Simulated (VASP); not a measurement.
# YSe (I4/mmm) in VASP: notebook

The runs below take YSe through single point, with r2SCAN.

All numbers are computed with VASP 6.6.1; they aren't measurements. Logs are shortened: lines on timing, memory, paths and dates and some standing lists are left out, and cuts for length are marked.

### 1 The cell of the first run

Symmetry: I4/mmm, No. 139, tetragonal system. The conventional cell has a = 4.066 Å, b = 4.066 Å, c = 5.520 Å, α = 90.00°, β = 90.00°, γ = 90.00°. Within 3.6 Å of Y (site symmetry 4/mmm) lie 6 Se at 2.76 to 2.88 Å. Within 3.6 Å of Se (site symmetry 4/mmm) lie 6 Y at 2.76 to 2.88 Å.

### 2 Single point, r2SCAN (strain +0.000 along x and y, -0.040 along z)

File POSCAR:

```
YSe
1.0
    0.0000000000      2.8750000000      2.7600000000
    2.8750000000      0.0000000000      2.7600000000
    2.8750000000      2.8750000000      0.0000000000
Y Se
1 1
Direct
    0.0000000000      0.0000000000      0.0000000000
    0.5000000000      0.5000000000      0.5000000000
```

File INCAR.step1:

```
PREC = Accurate
ENCUT = 520
ISMEAR = 0
SIGMA = 0.15
LREAL = F
LASPH = T
NELM = 60
NBANDS = 16
GGA = PE
ALGO = Normal
EDIFF = 1E-4
LWAVE = T
LCHARG = F
```

File INCAR.step2:

```
PREC = Accurate
ENCUT = 520
EDIFF = 1E-7
ISMEAR = 0
SIGMA = 0.15
LREAL = F
LASPH = T
NELM = 60
ALGO = Normal
ISIF = 2
LWAVE = F
LCHARG = F
METAGGA = R2SCAN
LMIXTAU = T
NBANDS = 16
ISTART = 1
```

File KPOINTS:

```
Automatic mesh
0
Gamma
  14 14 14
```

Potentials or basis: VASP PAW PBE potentials, release 64 (Y_sv, Se).

Started as:

```sh
> cat potpaw_PBE.64/Y_sv/POTCAR potpaw_PBE.64/Se/POTCAR > POTCAR
> cp INCAR.step1 INCAR
> mpirun -np 1 vasp_std > vasp.out
> cp INCAR.step2 INCAR
> mpirun -np 1 vasp_std > vasp.out
```

OUTCAR:

```text
PREC = Accurate
   ENCUT = 520
   EDIFF = 1E-7
   ISMEAR = 0
   LREAL = F
   LASPH = T
   NELM = 60
   ISIF = 2
   METAGGA = R2SCAN
   ISTART = 1

 ion  position               nearest neighbor table
   1  0.000  0.000  0.000-   2 2.76   2 2.76   2 2.88   2 2.88   2 2.88   2 2.88
   2  0.500  0.500  0.500-   1 2.76   1 2.76   1 2.88   1 2.88   1 2.88   1 2.88

  LATTYP: Found a body centered tetragonal cell.
 ALAT       =     4.0658639918
 C/A-ratio  =     1.3576450199

  Lattice vectors:

 A1 = (   0.0000000000,  -2.8750000000,  -2.7600000000)
 A2 = (   0.0000000000,   2.8750000000,  -2.7600000000)
 A3 = (   2.8750000000,   0.0000000000,   2.7600000000)

Analysis of symmetry for initial positions (statically):
=====================================================================
 Subroutine PRICEL returns:
 Original cell was already a primitive cell.

 Routine SETGRP: Setting up the symmetry group for a
 body centered tetragonal supercell.

 Subroutine GETGRP returns: Found 16 space group operations
 (whereof 16 operations were pure point group operations)
 out of a pool of 16 trial point group operations.

The static configuration has the point symmetry D_4h.

Analysis of symmetry for dynamics (positions and initial velocities):
=====================================================================
 Subroutine PRICEL returns:
 Original cell was already a primitive cell.

 Routine SETGRP: Setting up the symmetry group for a
 body centered tetragonal supercell.

 Subroutine GETGRP returns: Found 16 space group operations
 (whereof 16 operations were pure point group operations)
 out of a pool of 16 trial point group operations.

The dynamic configuration has the point symmetry D_4h.

 Subroutine INISYM returns: Found 16 space group operations
 (whereof 16 operations are pure point group operations),
 and found     1 'primitive' translations

----------------------------------------------------------------------------------------

                                     Primitive cell

  volume of cell :      45.6262

  direct lattice vectors                    reciprocal lattice vectors
     0.000000000  2.875000000  2.760000000    -0.173913043  0.173913043  0.181159420
     2.875000000  0.000000000  2.760000000     0.173913043 -0.173913043  0.181159420
     2.875000000  2.875000000  0.000000000     0.173913043  0.173913043 -0.181159420

  length of vectors
     3.985376394  3.985376394  4.065863992     0.305467231  0.305467231  0.305467231

  position of ions in fractional coordinates (direct lattice)
     0.000000000  0.000000000  0.000000000
     0.500000000  0.500000000  0.500000000

  ion indices of the primitive-cell ions
   primitive index   ion index
                 1           1
                 2           2

----------------------------------------------------------------------------------------

 KPOINTS: Automatic mesh

Automatic generation of k-mesh.
 Grid dimensions read from file:
 generate k-points for:   14   14   14

 Generating k-lattice:

  Cartesian coordinates                     Fractional coordinates (reciprocal lattice)
    -0.012422360  0.012422360  0.012939959     0.071428571 -0.000000000  0.000000000
     0.012422360 -0.012422360  0.012939959    -0.000000000  0.071428571  0.000000000
     0.012422360  0.012422360 -0.012939959     0.000000000  0.000000000  0.071428571

  Length of vectors
     0.021819088  0.021819088  0.021819088

  Shift w.r.t. Gamma in fractional coordinates (k-lattice)
     0.000000000  0.000000000  0.000000000

 Subroutine IBZKPT returns following result:
 ===========================================

 Found    244 irreducible k-points:

 Following reciprocal coordinates:
            Coordinates               Weight
  0.000000  0.000000  0.000000      1.000000
  0.071429  0.000000  0.000000      8.000000
  0.142857  0.000000  0.000000      8.000000
  0.214286  0.000000  0.000000      8.000000
  0.285714  0.000000  0.000000      8.000000
  0.357143  0.000000  0.000000      8.000000
[... 16 lines left out ...]
[... 43 lines left out ...]

 val. band max:        6.4881648863   @ k =   0.2857  -0.0000   0.0714
 cond. band min:       6.5163741427   @ k =  -0.2857   0.2857   0.2143
 fundamental gap:      0.0282092564
 Fermi energy:         6.5112309399

 k-point     1 :       0.0000    0.0000    0.0000
  band No.  band energies     occupation
      1     -38.7962      2.00000
      2     -18.1234      2.00000
      3     -18.1119      2.00000
      4     -18.1119      2.00000
      5      -9.6701      2.00000
      6       2.9631      2.00000
[... 8 lines left out ...]
     15      13.0737      0.00000
     16      18.5777      0.00000

 k-point     2 :       0.0714    0.0000    0.0000
  band No.  band energies     occupation
      1     -38.7952      2.00000
      2     -18.1365      2.00000
      3     -18.1174      2.00000
      4     -18.1134      2.00000
      5      -9.6163      2.00000
      6       2.6514      2.00000
[... 8 lines left out ...]
     15      13.2967      0.00000
     16      18.0876      0.00000

 k-point     3 :       0.1429    0.0000    0.0000
  band No.  band energies     occupation
      1     -38.7924      2.00000
      2     -18.1852      2.00000
      3     -18.1199      2.00000
      4     -18.1174      2.00000
      5      -9.4632      2.00000
      6       1.8983      2.00000
[... 8 lines left out ...]
     15      13.8657      0.00000
     16      17.0316      0.00000

 k-point     4 :       0.2143    0.0000    0.0000
  band No.  band energies     occupation
      1     -38.7883      2.00000
      2     -18.2556      2.00000
      3     -18.1233      2.00000
      4     -18.1217      2.00000
      5      -9.2350      2.00000
      6       1.0403      2.00000
[... 8 lines left out ...]
     15      14.2933      0.00000
     16      16.4037      0.00000
[... 324 lines left out ...]
 k-point    22 :       0.1429    0.1429    0.0000
  band No.  band energies     occupation
      1     -38.7906      2.00000
      2     -18.1932      2.00000
      3     -18.1316      2.00000
      4     -18.1316      2.00000
      5      -9.3725      2.00000
      6       1.3808      2.00000
[... 8 lines left out ...]
     15      14.2189      0.00000
     16      16.8702      0.00000

 k-point    23 :       0.2143    0.1429    0.0000
  band No.  band energies     occupation
      1     -38.7874      2.00000
      2     -18.2376      2.00000
      3     -18.1410      2.00000
      4     -18.1368      2.00000
      5      -9.2176      2.00000
      6       0.8556      2.00000
[... 8 lines left out ...]
     15      14.7115      0.00000
     16      16.0958      0.00000

 k-point    24 :       0.2857    0.1429    0.0000
  band No.  band energies     occupation
      1     -38.7833      2.00000
      2     -18.2982      2.00000
      3     -18.1494      2.00000
      4     -18.1394      2.00000
      5      -9.0221      2.00000
      6       0.3553      2.00000
[... 8 lines left out ...]
     15      14.7115      0.00000
     16      15.2410      0.00000

 [... further k-points ...]

------------------------ aborting loop because EDIFF is reached ----------------------------------------

  FORCE on cell =-STRESS in cart. coord.  units (eV):
  Direction    XX          YY          ZZ          XY          YZ          ZX
  --------------------------------------------------------------------------------------
  -------------------------------------------------------------------------------------
  Total        0.4088126      0.4088126      3.2025983      0.0000000     -0.0000000      0.0000000
  in kB       14.3555581     14.3555581    112.4600505      0.0000000     -0.0000000      0.0000000
  external PRESSURE =      47.0570555 kB  Pullay stress =       0.0000000 kB

 VOLUME and BASIS-vectors are now :
 -----------------------------------------------------------------------------
  energy-cutoff  :      520.00
  volume of cell :       45.63
      direct lattice vectors                 reciprocal lattice vectors
     0.000000000  2.875000000  2.760000000    -0.173913043  0.173913043  0.181159420
     2.875000000  0.000000000  2.760000000     0.173913043 -0.173913043  0.181159420
     2.875000000  2.875000000  0.000000000     0.173913043  0.173913043 -0.181159420

 POSITION                                       TOTAL-FORCE (eV/Angst)
 -----------------------------------------------------------------------------------
      0.00000      0.00000      0.00000         0.000000     -0.000000     -0.000000
      2.87500      2.87500      2.76000        -0.000000      0.000000      0.000000
 -----------------------------------------------------------------------------------
    total drift:                               -0.000000      0.000000      0.000000

  FREE ENERGIE OF THE ION-ELECTRON SYSTEM (eV)
  ---------------------------------------------------
  free  energy   TOTEN  =       -38.5678912877 eV

  energy  without entropy=      -38.5567107855  energy(sigma->0) =      -38.56230104
```

It took 24 min on 1 thread of AMD EPYC 7R13, shared host; peak memory 0.35 GiB.

Results:

```yaml
Free_energy: -38.5679 eV
Pressure: 4.7 GPa
Band_gap_on_the_k_mesh: zero (an odd number of electrons rules out a gap without spin polarisation)
```

Stress tensor (GPa, compression positive):
```
 1.44  0.00  0.00
 0.00  1.44  0.00
 0.00  0.00 11.25
```

Levels at points of the mesh, in eV from the Fermi level:
| k point | band 5 | band 6 | band 7 | band 8 | band 9 | band 10 | band 11 | band 12 | band 13 | band 14 |
| --- | --- | --- | --- | --- | --- | --- | --- | --- | --- | --- |
| (0.00, 0.00, 0.00) | -16.18 | -3.55 | -3.55 | -3.42 | -0.37 | -0.37 | 0.01 | 0.48 | 0.49 | 1.58 |
| (0.50, 0.00, 0.00) | -14.97 | -7.47 | -5.47 | -5.46 | 1.88 | 2.39 | 2.56 | 2.63 | 5.61 | 5.96 |
| (0.50, 0.50, 0.00) | -15.51 | -5.87 | -4.53 | -4.53 | -2.31 | 1.87 | 2.95 | 3.36 | 3.36 | 3.92 |
| (0.50, 0.00, 0.50) | -15.55 | -6.12 | -4.36 | -4.32 | -2.30 | 1.67 | 3.08 | 3.27 | 3.52 | 3.79 |

Caveat: the cell differs from its parent crystal (strain +0.000 along x and y, -0.040 along z); the stress differs along the axes, from 1 to 11 GPa; the PAW data sets were made with another functional, which shifts forces and pressure a little; an odd number of electrons without spin polarisation forces a metal; a magnetic or distorted state may lie lower.

### 3 Single point, r2SCAN (strain -0.040 along x and y, +0.040 along z)

File POSCAR:

```
YSe
1.0
    0.0000000000      2.7600000000      2.9900000000
    2.7600000000      0.0000000000      2.9900000000
    2.7600000000      2.7600000000      0.0000000000
Y Se
1 1
Direct
    0.0000000000      0.0000000000      0.0000000000
    0.5000000000      0.5000000000      0.5000000000
```

File INCAR.step1:

```
PREC = Accurate
ENCUT = 520
ISMEAR = 0
SIGMA = 0.15
LREAL = False
LASPH = True
NELM = 60
NBANDS = 16
GGA = PE
ALGO = Normal
EDIFF = 1E-4
LWAVE = True
LCHARG = False
```

File INCAR.step2:

```
PREC = Accurate
ENCUT = 520
EDIFF = 1E-7
ISMEAR = 0
SIGMA = 0.15
LREAL = False
LASPH = True
NELM = 60
ALGO = Normal
ISIF = 2
LWAVE = False
LCHARG = False
METAGGA = R2SCAN
LMIXTAU = True
NBANDS = 16
ISTART = 1
```

KPOINTS is that of step 2.

Potentials or basis: VASP PAW PBE potentials, release 64 (Y_sv, Se).

Started as:

```sh
> cat potpaw_PBE.64/Y_sv/POTCAR potpaw_PBE.64/Se/POTCAR > POTCAR
> cp INCAR.step1 INCAR
> mpirun -np 1 vasp_std > vasp.out
> cp INCAR.step2 INCAR
> mpirun -np 1 vasp_std > vasp.out
```

Wall time 22 min (1 thread of AMD EPYC 7R13, shared host); peak memory 0.35 GiB.

Results (log left out):

```
Free energy            : -38.4761 eV
Pressure               : 6.0 GPa
Band gap on the k mesh : zero (an odd number of electrons rules out a gap without spin polarisation)
```

Stress tensor (GPa, compression positive):
```
11.33  0.00  0.00
 0.00 11.33  0.00
 0.00  0.00 -4.66
```

Levels at points of the mesh, in eV from the Fermi level:
```
           k point  band 6  band 7  band 8  band 9  band 10  band 11  band 12  band 13
(0.00, 0.00, 0.00)   -3.64   -3.43   -3.43   -0.73    -0.03     0.01     0.01     0.78
(0.50, 0.00, 0.00)   -7.49   -5.49   -5.49    1.84     2.39     2.58     2.74     5.46
(0.50, 0.50, 0.00)   -6.30   -4.16   -4.16   -2.33     1.62     3.21     3.39     3.39
(0.50, 0.00, 0.50)   -5.88   -4.51   -4.49   -2.29     1.72     3.00     3.14     3.68
```

Caveat: the cell differs from its parent crystal (strain -0.040 along x and y, +0.040 along z); the stress differs along the axes, from -5 to 11 GPa; the PAW data sets were made with another functional, which shifts forces and pressure a little; an odd number of electrons without spin polarisation forces a metal; a magnetic or distorted state may lie lower.

### 4 Single point, r2SCAN (strain -0.040 along x and y, +0.080 along z)

File POSCAR:

```
YSe
1.0
    0.0000000000      2.7600000000      3.1050000000
    2.7600000000      0.0000000000      3.1050000000
    2.7600000000      2.7600000000      0.0000000000
Y Se
1 1
Direct
    0.0000000000      0.0000000000      0.0000000000
    0.5000000000      0.5000000000      0.5000000000
```

File INCAR.step1:

```
  ALGO = Normal
  EDIFF = 1E-4
  ENCUT = 520
  GGA = PE
  ISMEAR = 0
  LASPH = T
  LCHARG = F
  LREAL = F
  LWAVE = T
  NBANDS = 16
  NELM = 100
  PREC = Accurate
  SIGMA = 0.15
```

File INCAR.step2:

```
  ALGO = Normal
  EDIFF = 1E-6
  ENCUT = 520
  ISIF = 2
  ISMEAR = 0
  ISTART = 1
  LASPH = T
  LCHARG = T
  LELF = T
  LMIXTAU = T
  LREAL = F
  LVHAR = T
  LWAVE = F
  METAGGA = R2SCAN
  NBANDS = 16
  NELM = 100
  PREC = Accurate
  SIGMA = 0.15
```

File KPOINTS:

```
k-points
0
Gamma
  14 14 14
```

Started as:

```sh
> cat potpaw_PBE.64/Y_sv/POTCAR potpaw_PBE.64/Se/POTCAR > POTCAR
> cp INCAR.step1 INCAR
> mpirun -np 1 vasp_std > vasp.out
> cp INCAR.step2 INCAR
> mpirun -np 1 vasp_std > vasp.out
```

Wall time 17 min (1 thread of AMD EPYC 7R13, shared host); peak memory 0.36 GiB.

The run converged. Its results:

- Free energy: -38.4044 eV
- Pressure: 3.9 GPa
- Band gap on the k mesh: zero (an odd number of electrons rules out a gap without spin polarisation)

Stress tensor (GPa, compression positive):
```
 9.87  0.00  0.00
 0.00  9.87  0.00
 0.00  0.00 -8.02
```

Levels at points of the mesh, in eV from the Fermi level:
| k point | band 5 | band 6 | band 7 | band 8 | band 9 | band 10 | band 11 | band 12 | band 13 | band 14 |
| --- | --- | --- | --- | --- | --- | --- | --- | --- | --- | --- |
| (0.00, 0.00, 0.00) | -16.08 | -3.66 | -3.41 | -3.41 | -0.87 | -0.39 | 0.18 | 0.18 | 0.85 | 1.97 |
| (0.50, 0.00, 0.00) | -14.91 | -7.35 | -5.42 | -5.40 | 1.73 | 2.29 | 2.52 | 2.71 | 4.76 | 5.27 |
| (0.50, 0.50, 0.00) | -15.56 | -6.29 | -4.06 | -4.06 | -2.22 | 1.51 | 3.13 | 3.20 | 3.20 | 3.43 |
| (0.50, 0.00, 0.50) | -15.44 | -5.77 | -4.54 | -4.47 | -2.14 | 1.57 | 2.65 | 3.07 | 3.65 | 3.89 |

Caveat: the cell differs from its parent crystal (strain -0.040 along x and y, +0.080 along z); the stress differs along the axes, from -8 to 10 GPa; the PAW data sets were made with another functional, which shifts forces and pressure a little; an odd number of electrons without spin polarisation forces a metal; a magnetic or distorted state may lie lower.

### 5 Single point, r2SCAN (strain +0.040 along x and y, -0.080 along z)

File POSCAR:

```
YSe
1.0
    0.0000000000      2.9900000000      2.6450000000
    2.9900000000      0.0000000000      2.6450000000
    2.9900000000      2.9900000000      0.0000000000
Y Se
1 1
Direct
    0.0000000000      0.0000000000      0.0000000000
    0.5000000000      0.5000000000      0.5000000000
```

File INCAR.step1:

```
SYSTEM = YSe
  PREC = Accurate
  ENCUT = 520
  ISMEAR = 0
  SIGMA = 0.15
  LREAL = .False.
  LASPH = .True.
  NELM = 80
  NBANDS = 16
  GGA = PE
  ALGO = Normal
  EDIFF = 1E-4
  LWAVE = .True.
  LCHARG = .False.
```

File INCAR.step2:

```
SYSTEM = YSe
  PREC = Accurate
  ENCUT = 520
  EDIFF = 1E-7
  ISMEAR = 0
  SIGMA = 0.15
  LREAL = .False.
  LASPH = .True.
  NELM = 80
  ALGO = Normal
  ISIF = 2
  LWAVE = .False.
  LCHARG = .False.
  METAGGA = R2SCAN
  LMIXTAU = .True.
  NBANDS = 16
  ISTART = 1
```

File KPOINTS:

```
regular mesh
0
Gamma
  14 14 14
  0 0 0
```

Started as:

```sh
> cat potpaw_PBE.64/Y_sv/POTCAR potpaw_PBE.64/Se/POTCAR > POTCAR
> cp INCAR.step1 INCAR
> mpirun -np 1 vasp_std > vasp.out
> cp INCAR.step2 INCAR
> mpirun -np 1 vasp_std > vasp.out
```

It took 24 min on 1 thread of AMD EPYC 7R13, shared host; peak memory 0.36 GiB.

It converged, with:

- Free energy: -38.3009 eV
- Pressure: 4.7 GPa
- Band gap on the k mesh: zero (an odd number of electrons rules out a gap without spin polarisation)

Stress tensor (GPa, compression positive):
```
-5.23  0.00  0.00
 0.00 -5.23  0.00
 0.00  0.00 24.52
```

Levels at points of the mesh, in eV from the Fermi level:
| k point | band 7 | band 8 | band 9 | band 10 | band 11 | band 12 |
| --- | --- | --- | --- | --- | --- | --- |
| (0.00, 0.00, 0.00) | -3.62 | -3.24 | -0.54 | -0.54 | -0.24 | 0.28 |
| (0.50, 0.00, 0.00) | -5.47 | -5.42 | 1.74 | 2.11 | 2.71 | 2.73 |
| (0.50, 0.50, 0.00) | -4.75 | -4.74 | -2.21 | 2.05 | 2.78 | 3.04 |
| (0.50, 0.00, 0.50) | -4.24 | -4.09 | -2.16 | 1.23 | 2.90 | 3.24 |

Caveat: the cell differs from its parent crystal (strain +0.040 along x and y, -0.080 along z); the stress differs along the axes, from -5 to 25 GPa; the PAW data sets were made with another functional, which shifts forces and pressure a little; an odd number of electrons without spin polarisation forces a metal; a magnetic or distorted state may lie lower.

### 6 Summary

| cell | gap on the mesh (eV) | pressure (GPa) |
| --- | --- | --- |
| a = 3.985, b = 3.985, c = 4.066 Å, angles 59.3, 59.3, 61.3°, 2 atoms | none | 4.7 |
| a = 4.069, b = 4.069, c = 3.903 Å, angles 61.3, 61.3, 57.3°, 2 atoms | none | 6.0 |
| a = 4.154, b = 4.154, c = 3.903 Å, angles 62.0, 62.0, 56.0°, 2 atoms | none | 3.9 |
| a = 3.992, b = 3.992, c = 4.228 Å, angles 58.0, 58.0, 64.0°, 2 atoms | none | 4.7 |

Alike in all rows: task single point; level r2SCAN; potentials or basis VASP PAW PBE potentials, release 64 (Y_sv, Se); no spin polarisation; k mesh 14 × 14 × 14; cutoff (eV) 520; smearing gaussian 0.15 eV.

Caveats: the PAW data sets were made with another functional, which shifts forces and pressure a little; an odd number of electrons without spin polarisation forces a metal; a magnetic or distorted state may lie lower; the stress differs along the axes, from 1 to 11 GPa (at least some runs); the stress differs along the axes, from -5 to 11 GPa (at least some runs); the stress differs along the axes, from -8 to 10 GPa (at least some runs); the stress differs along the axes, from -5 to 25 GPa (at least some runs).

Absolute energies hang on the potentials; compare differences alone.

The gap in the log of VASP goes by the Fermi energy; the results here count the filled bands.